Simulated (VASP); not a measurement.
# WC in VASP: further runs, part 2 of 2

VASP 6.6.1. The steps go on from the part before.

## 4. Single point, PBEsol

INCAR

```
PREC = Accurate
ENCUT = 520
EDIFF = 1E-6
ISMEAR = 1
SIGMA = 0.1
LREAL = F
LASPH = T
NELM = 120
ALGO = Normal
ISIF = 2
LWAVE = F
LCHARG = T
GGA = PS
LELF = T
LVHAR = T
NBANDS = 46
GGA_COMPAT = F
```

KPOINTS

```
regular mesh
0
Gamma
  4 4 4
```

POSCAR

```
WC
1.0
    0.0000000000      4.3853680000      4.3853680000
    4.3853680000      0.0000000000      4.3853680000
    2.1926840000      2.1926840000      0.0000000000
W C
4 4
Direct
    0.0057116073     -0.0038930598     -0.0028364780
   -0.0052378729      0.5026563335     -0.0005057728
    0.4958274881      0.0036918224     -0.0044539022
    0.5060307368      0.4988071697      0.0013079860
    0.2535079154      0.2594729792      0.4805842976
    0.2527014837      0.7447778613      0.5106590827
    0.7489230094      0.2437095359      0.5035577402
    0.7601504594      0.7609830007      0.4717462708
```

Run with:

```bash
> cat potpaw_PBE.64/W_sv/POTCAR potpaw_PBE.64/C/POTCAR > POTCAR
> mpirun -np 1 vasp_std > vasp.out
```

It took 2.6 min on 1 thread of Intel Xeon Platinum 8259CL at 2.50GHz (Skylake/Cascade Lake), shared host; peak memory 0.28 GiB.

It converged, with:

| Item | Value |
| --- | --- |
| Free energy | -91.9895 eV |
| Pressure | -8.8 GPa |
| Largest force | 0.987 eV/Å |
| Band gap on the k mesh | zero (bands 36 and 37 overlap by 1.96 eV) |

Forces on the atoms (eV/Å):
```
W    0.069 -0.010  0.639
W   -0.142  0.047 -0.217
W   -0.078  0.004 -0.190
W    0.006 -0.060  0.500
C    0.027  0.084 -0.312
C   -0.242 -0.241  0.102
C    0.128  0.245  0.436
C    0.233 -0.067 -0.957
```

Stress tensor (GPa, compression positive):
```
-9.15  0.87  0.03
 0.87 -8.72  0.32
 0.03  0.32 -8.65
```

Levels at points of the mesh, in eV from the Fermi level:
```tsv
k point	band 32	band 33	band 34	band 35	band 36	band 37	band 38	band 39	band 40	band 41
(0.00, 0.00, 0.00)	-2.33	-2.27	-1.27	-1.08	-1.04	-0.95	-0.78	0.84	1.01	1.02
(0.50, 0.00, 0.00)	-5.09	-1.63	-1.59	-1.15	-1.11	-1.09	-1.05	-0.03	0.00	1.51
(0.00, 0.50, 0.00)	-5.05	-1.65	-1.61	-1.14	-1.09	-1.06	-1.01	-0.02	0.02	1.52
(0.50, 0.50, 0.00)	-3.60	-3.22	-3.19	-0.67	-0.33	-0.18	-0.13	1.22	1.37	1.66
(0.00, 0.00, 0.50)	-2.53	-2.48	-2.47	0.84	0.87	0.99	0.99	1.03	1.04	2.25
(0.50, 0.00, 0.50)	-5.07	-1.71	-1.66	-1.59	-1.57	1.49	1.51	1.53	1.54	2.21
(0.00, 0.50, 0.50)	-5.09	-1.69	-1.63	-1.59	-1.55	1.49	1.50	1.52	1.54	2.19
(0.50, 0.50, 0.50)	-5.81	-0.61	-0.47	0.14	0.15	0.81	0.82	1.29	1.39	1.81
```

Caveat: the k points lie up to 0.51 Å⁻¹ apart, too coarse for converged energies and pressures of a metal; the PAW data sets were made with another functional, which shifts forces and pressure a little; spin-orbit coupling is left out, which moves the levels of the heavy elements.

## 5. Molecular dynamics, PBEsol

INCAR

```
  PREC = Normal
  ENCUT = 440
  EDIFF = 1E-5
  ISMEAR = 1
  SIGMA = 0.1
  LREAL = False
  LASPH = True
  NELM = 120
  ALGO = Normal
  ISIF = 2
  LWAVE = False
  LCHARG = False
  GGA = PS
  IBRION = 0
  NSW = 25
  POTIM = 1.0
  TEBEG = 300.0
  TEEND = 300.0
  ISYM = 0
  NELMIN = 4
  RANDOM_SEED = 687 0 0
  MDALGO = 3
  LANGEVIN_GAMMA = 10 10
  GGA_COMPAT = False
  MAXMIX = 40
```

KPOINTS is that of step 4.

POSCAR

```
WC
1.0
    0.0000000000      4.3853680000      4.3853680000
    4.3853680000      0.0000000000      4.3853680000
    2.1926840000      2.1926840000      0.0000000000
W C
4 4
Direct
    0.0000000000      0.0000000000      0.0000000000
    0.0000000000      0.5000000000      0.0000000000
    0.5000000000      0.0000000000      0.0000000000
    0.5000000000      0.5000000000      0.0000000000
    0.2500000000      0.2500000000      0.5000000000
    0.2500000000      0.7500000000      0.5000000000
    0.7500000000      0.2500000000      0.5000000000
    0.7500000000      0.7500000000      0.5000000000
```

Potentials or basis: VASP PAW PBE potentials, release 64 (W_sv, C).

Run with:

```bash
> cat potpaw_PBE.64/W_sv/POTCAR potpaw_PBE.64/C/POTCAR > POTCAR
> mpirun -np 1 vasp_std > vasp.out
```

OUTCAR:

```text
PREC = Normal
   ENCUT = 440
   EDIFF = 1E-5
   ISMEAR = 1
   LREAL = False
   LASPH = True
   NELM = 120
   ISIF = 2
   GGA = PS
   IBRION = 0
   NSW = 25
   POTIM = 1.0
   TEBEG = 300.0
   ISYM = 0
   NELMIN = 4

 ion  position               nearest neighbor table
   1  0.000  0.000  0.000-   6 2.19   7 2.19   8 2.19   5 2.19   6 2.19   7 2.19   3 3.10   3 3.10
                             2 3.10   2 3.10   2 3.10   2 3.10   4 3.10   3 3.10   3 3.10   4 3.10
   2  0.000  0.500  0.000-   5 2.19   7 2.19   8 2.19   5 2.19   6 2.19   8 2.19   4 3.10   4 3.10
                             1 3.10   1 3.10   1 3.10   1 3.10   3 3.10   4 3.10   3 3.10   4 3.10
   3  0.500  0.000  0.000-   5 2.19   6 2.19   8 2.19   5 2.19   7 2.19   8 2.19   4 3.10   4 3.10
                             1 3.10   1 3.10   4 3.10   2 3.10   4 3.10   1 3.10   1 3.10   2 3.10
   4  0.500  0.500  0.000-   5 2.19   6 2.19   7 2.19   6 2.19   7 2.19   8 2.19   3 3.10   3 3.10
                             2 3.10   2 3.10   3 3.10   1 3.10   3 3.10   2 3.10   1 3.10   2 3.10
   5  0.250  0.250  0.500-   1 2.19   2 2.19   3 2.19   2 2.19   3 2.19   4 2.19
   6  0.250  0.750  0.500-   1 2.19   2 2.19   4 2.19   1 2.19   3 2.19   4 2.19
   7  0.750  0.250  0.500-   1 2.19   3 2.19   4 2.19   1 2.19   2 2.19   4 2.19
   8  0.750  0.750  0.500-   2 2.19   3 2.19   4 2.19   1 2.19   2 2.19   3 2.19

IMPORTANT INFORMATION: All symmetrisations will be switched off!
NOSYMM: (Re-)initialisation of all symmetry stuff for point group C_1.

----------------------------------------------------------------------------------------

                                     Primitive cell

  volume of cell :      84.3370

  direct lattice vectors                    reciprocal lattice vectors
     0.000000000  4.385368000  4.385368000    -0.114015517  0.114015517  0.114015517
     4.385368000  0.000000000  4.385368000     0.114015517 -0.114015517  0.114015517
     2.192684000  2.192684000  0.000000000     0.228031034  0.228031034 -0.228031034

  length of vectors
     6.201846902  6.201846902  3.100923451     0.197480668  0.197480668  0.394961337

  position of ions in fractional coordinates (direct lattice)
     0.000000000  0.000000000  0.000000000
     0.000000000  0.500000000  0.000000000
     0.500000000  0.000000000  0.000000000
     0.500000000  0.500000000  0.000000000
     0.250000000  0.250000000  0.500000000
     0.250000000  0.750000000  0.500000000
     0.750000000  0.250000000  0.500000000
     0.750000000  0.750000000  0.500000000

  ion indices of the primitive-cell ions
   primitive index   ion index
                 1           1
                 2           2
                 3           3
                 4           4
                 5           5
                 6           6
                 7           7
                 8           8

----------------------------------------------------------------------------------------

 KPOINTS: regular mesh

Automatic generation of k-mesh.
 Grid dimensions read from file:
 generate k-points for:    4    4    4

 Generating k-lattice:

  Cartesian coordinates                     Fractional coordinates (reciprocal lattice)
    -0.028503879  0.028503879  0.028503879     0.250000000  0.000000000  0.000000000
     0.028503879 -0.028503879  0.028503879     0.000000000  0.250000000  0.000000000
[... 56 lines left out ...]
   ENCUT  =  440.0 eV  32.34 Ry    5.69 a.u.  10.61 10.61  5.30*2*pi/ulx,y,z
   NELM   =    120;   NELMIN=  4; NELMDL= -5     # of ELM steps
   EDIFF  = 0.1E-04   stopping-criterion for ELM
   LREAL  =      F    real-space projection
   EDIFFG = 0.1E-03   stopping-criterion for IOM
   NSW    =     25    number of steps for IOM
   IBRION =      0    ionic relax: 0-MD 1-quasi-New 2-CG
   NFREE  =      0    steps in history (QN), initial steepest desc. (CG)
   ISIF   =      2    stress and relaxation
   ISYM   =      0    0-nonsym 1-usesym 2-fastsym
   POTIM  = 1.0000    time-step for ionic-motion
   TEBEG  =  300.0;   TEEND  = 300.0 temperature during run
   PSTRESS=    0.0 pullay stress
   NELECT =      72.0000    total number of electrons
   NUPDOWN=      -1.0000    fix difference up-down
   EMIN   =  10.00;   EMAX   =-10.00  energy-range for DOS
   EFERMI =   0.00;   METHOD = LEGACY
   ISMEAR =     1;   SIGMA  =   0.10  broadening in eV -4-tet -1-fermi 0-gaus
   EFERMI_NEDOS =   21; number of points for ismear=-14 and -15
   IALGO  =     38    algorithm
   IMIX   =      4    mixing-type and parameters
     AMIX     =   0.40;   BMIX     =  1.00
     AMIX_MAG =   1.60;   BMIX_MAG =  1.00
  volume/ion in A,a.u.               =      10.54        71.14
  Fermi-wavevector in a.u.,A,eV,Ry     =   1.553029  2.934800 32.815887  2.411900
  Thomas-Fermi vector in A             =   2.657319
   LORBIT       =      0    0 simple, 1 ext, 2 COOP (PROOUT), +10 PAW based schemes
   GGA     = PS    functional components
   LHFCALC =     F    Hartree Fock is set to
   AEXX    =    0.0000 exact exchange contribution
   IVDW    =     0    specifies the selected vdW correction
   LEPSILON=     F    determine dielectric tensor
   LRPA    =     F    only Hartree local field effects (RPA)
 molecular dynamics for ions
 non-spin polarized calculation
 Methfessel and Paxton  Order N= 1 SIGMA  =   0.10
  energy-cutoff  :      440.00
  volume of cell :       84.34
 maximum number of plane-waves:      1794
   NGX = 21   NGY = 21   NGZ = 11

--------------------------------------- Ionic step        1  -------------------------------------------

 number of electron      71.9999987 magnetization

 Free energy of the ion-electron system (eV)
  ---------------------------------------------------
  ext. energy  EPLUGINS =         0.00000000
  ---------------------------------------------------
  free energy    TOTEN  =       -92.06090510 eV

  energy without entropy =      -92.05338427  energy(sigma->0) =      -92.05839815

------------------------ aborting loop because EDIFF is reached ----------------------------------------

  FORCE on cell =-STRESS in cart. coord.  units (eV):
  Direction    XX          YY          ZZ          XY          YZ          ZX
  --------------------------------------------------------------------------------------
  -------------------------------------------------------------------------------------
  Total       -4.8507386     -4.8507687     -5.2417982      0.3510488      0.0058123      0.0057669
  in kB      -92.1510581    -92.1516304    -99.5801441      6.6689888      0.1104181      0.1095552
  external PRESSURE =     -94.6276108 kB  Pullay stress =       0.0000000 kB
[... 133 lines left out ...]
  ENERGY OF THE ELECTRON-ION-THERMOSTAT SYSTEM (eV)
  ---------------------------------------------------
% ion-electron   TOTEN  =       -92.052993  see above
  kinetic energy EKIN   =         0.351635
  kin. lattice  EKIN_LAT=         0.000000  (temperature  340.04 K)
  nose potential ES     =         0.000000
  nose kinetic   EPS    =         0.000000
  ---------------------------------------------------
  total energy   ETOTAL =       -91.701359 eV

[... ionic steps 4 to 22 ...]

--------------------------------------- Ionic step       23  -------------------------------------------

 number of electron      71.9999998 magnetization

------------------------ aborting loop because EDIFF is reached ----------------------------------------
[... 99 lines left out ...]
--------------------------------------- Ionic step       25  -------------------------------------------

 number of electron      71.9999995 magnetization

 Free energy of the ion-electron system (eV)
  ---------------------------------------------------
  ext. energy  EPLUGINS =         0.00000000
  ---------------------------------------------------
  free energy    TOTEN  =       -91.92374661 eV

  energy without entropy =      -91.91922274  energy(sigma->0) =      -91.92223865

 E-fermi :  12.2629     XC(G=0): -13.8371

 val. band max:       12.2606928080   @ k =   0.5000   0.0000   0.0000
 cond. band min:      12.2653171220   @ k =   0.2500   0.5000   0.2500
 fundamental gap:      0.0046243140
 Fermi energy:        12.2629340248

 k-point     1 :       0.0000    0.0000    0.0000
  band No.  band energies     occupation
      1     -63.1053      2.00000
      2     -63.0699      2.00000
      3     -63.0657      2.00000
      4     -63.0513      2.00000
      5     -27.7145      2.00000
      6     -27.7115      2.00000
[... 1093 lines left out ...]
     42      14.0718     -0.00000
     43      14.5625      0.00000

 [... further k-points ...]
[... 5 lines left out ...]
  --------------------------------------------------------------------------------------
  -------------------------------------------------------------------------------------
  Total       -3.9908026     -4.1426051     -4.6852767      0.1284974      0.0919340     -0.0912085
  in kB      -75.8145737    -78.6984162    -89.0077251      2.4411066      1.7464993     -1.7327180
  external PRESSURE =     -81.1735717 kB  Pullay stress =       0.0000000 kB
[... 29 lines left out ...]
  ENERGY OF THE ELECTRON-ION-THERMOSTAT SYSTEM (eV)
  ---------------------------------------------------
% ion-electron   TOTEN  =       -91.923747  see above
  kinetic energy EKIN   =         0.295321
  kin. lattice  EKIN_LAT=         0.000000  (temperature  285.59 K)
  nose potential ES     =         0.000000
  nose kinetic   EPS    =         0.000000
  ---------------------------------------------------
  total energy   ETOTAL =       -91.628426 eV
```

Wall time 5 min (1 thread of Intel Xeon 6975P-C (Granite Rapids), shared host); peak memory 0.29 GiB.

Step by step:
```
step  potential energy change (eV)  largest force (eV/Å)  pressure (GPa)  volume (Å³)  temperature (K)
   1                        0.0000                0.0004           -9.46        84.34              320
   2                        0.0020                0.1528           -9.52        84.34              347
   3                        0.0079                0.3072           -9.49        84.34              340
   4                        0.0172                0.4588           -9.39        84.34              309
   5                        0.0289                0.5964           -9.33        84.34              300
   6                        0.0436                0.7429           -9.19        84.34              313
   7                        0.0589                0.8637           -9.12        84.34              299
   8                        0.0760                0.9831           -9.06        84.34              281
   9                        0.0931                1.0851           -8.92        84.34              274
  10                        0.1091                1.1645           -8.79        84.34              272
  11                        0.1243                1.2318           -8.67        84.34              281
  12                        0.1394                1.2901           -8.53        84.34              297
  13                        0.1542                1.3452           -8.40        84.34              299
  14                        0.1654                1.3681           -8.29        84.34              277
  15                        0.1755                1.3887           -8.18        84.34              248
  16                        0.1848                1.4126           -8.08        84.34              223
  17                        0.1890                1.4180           -8.00        84.34              219
  18                        0.1902                1.4161           -7.95        84.34              222
  19                        0.1891                1.4090           -7.91        84.34              220
  20                        0.1861                1.4014           -7.90        84.34              226
  21                        0.1800                1.3826           -7.89        84.34              222
  22                        0.1722                1.3501           -7.92        84.34              237
  23                        0.1608                1.2902           -7.98        84.34              267
  24                        0.1479                1.2123           -8.06        84.34              283
  25                        0.1372                1.1418           -8.12        84.34              286
```

Caveat: the k points lie up to 0.51 Å⁻¹ apart; the cutoff is under 1.25 times the usual one of these potentials, so pressure, stress and relaxed cells hold a basis-set (Pulay) error; the PAW data sets were made with another functional, which shifts forces and pressure a little; spin-orbit coupling is left out, which moves the levels of the heavy elements.

## 6. The runs side by side

```csv
task,cell,cutoff (eV),gap on the mesh (eV),pressure (GPa),largest force (eV/Å)
single point,"as given, atomic positions A",520,none,-8.8,0.87
single point,"as given, atomic positions B",520,none,-8.6,1.24
single point,"as given, atomic positions C",520,none,-8.8,0.99
molecular dynamics,"as given, atomic positions D",440,-,-,-
```

Alike in all rows: level PBEsol; potentials or basis VASP PAW PBE potentials, release 64 (W_sv, C); no spin polarisation; k mesh 4 × 4 × 4; smearing methfessel-paxton 0.1 eV.

Caveats: all runs use coarse meshes; the PAW data sets were made with another functional, which shifts forces and pressure a little; spin-orbit coupling is left out, which moves the levels of the heavy elements; the cutoff is under 1.25 times the usual one of these potentials, so pressure, stress and relaxed cells hold a basis-set (Pulay) error (at least some runs).

Total energies depend on the potentials used, so only differences within one code and one set of settings carry meaning.
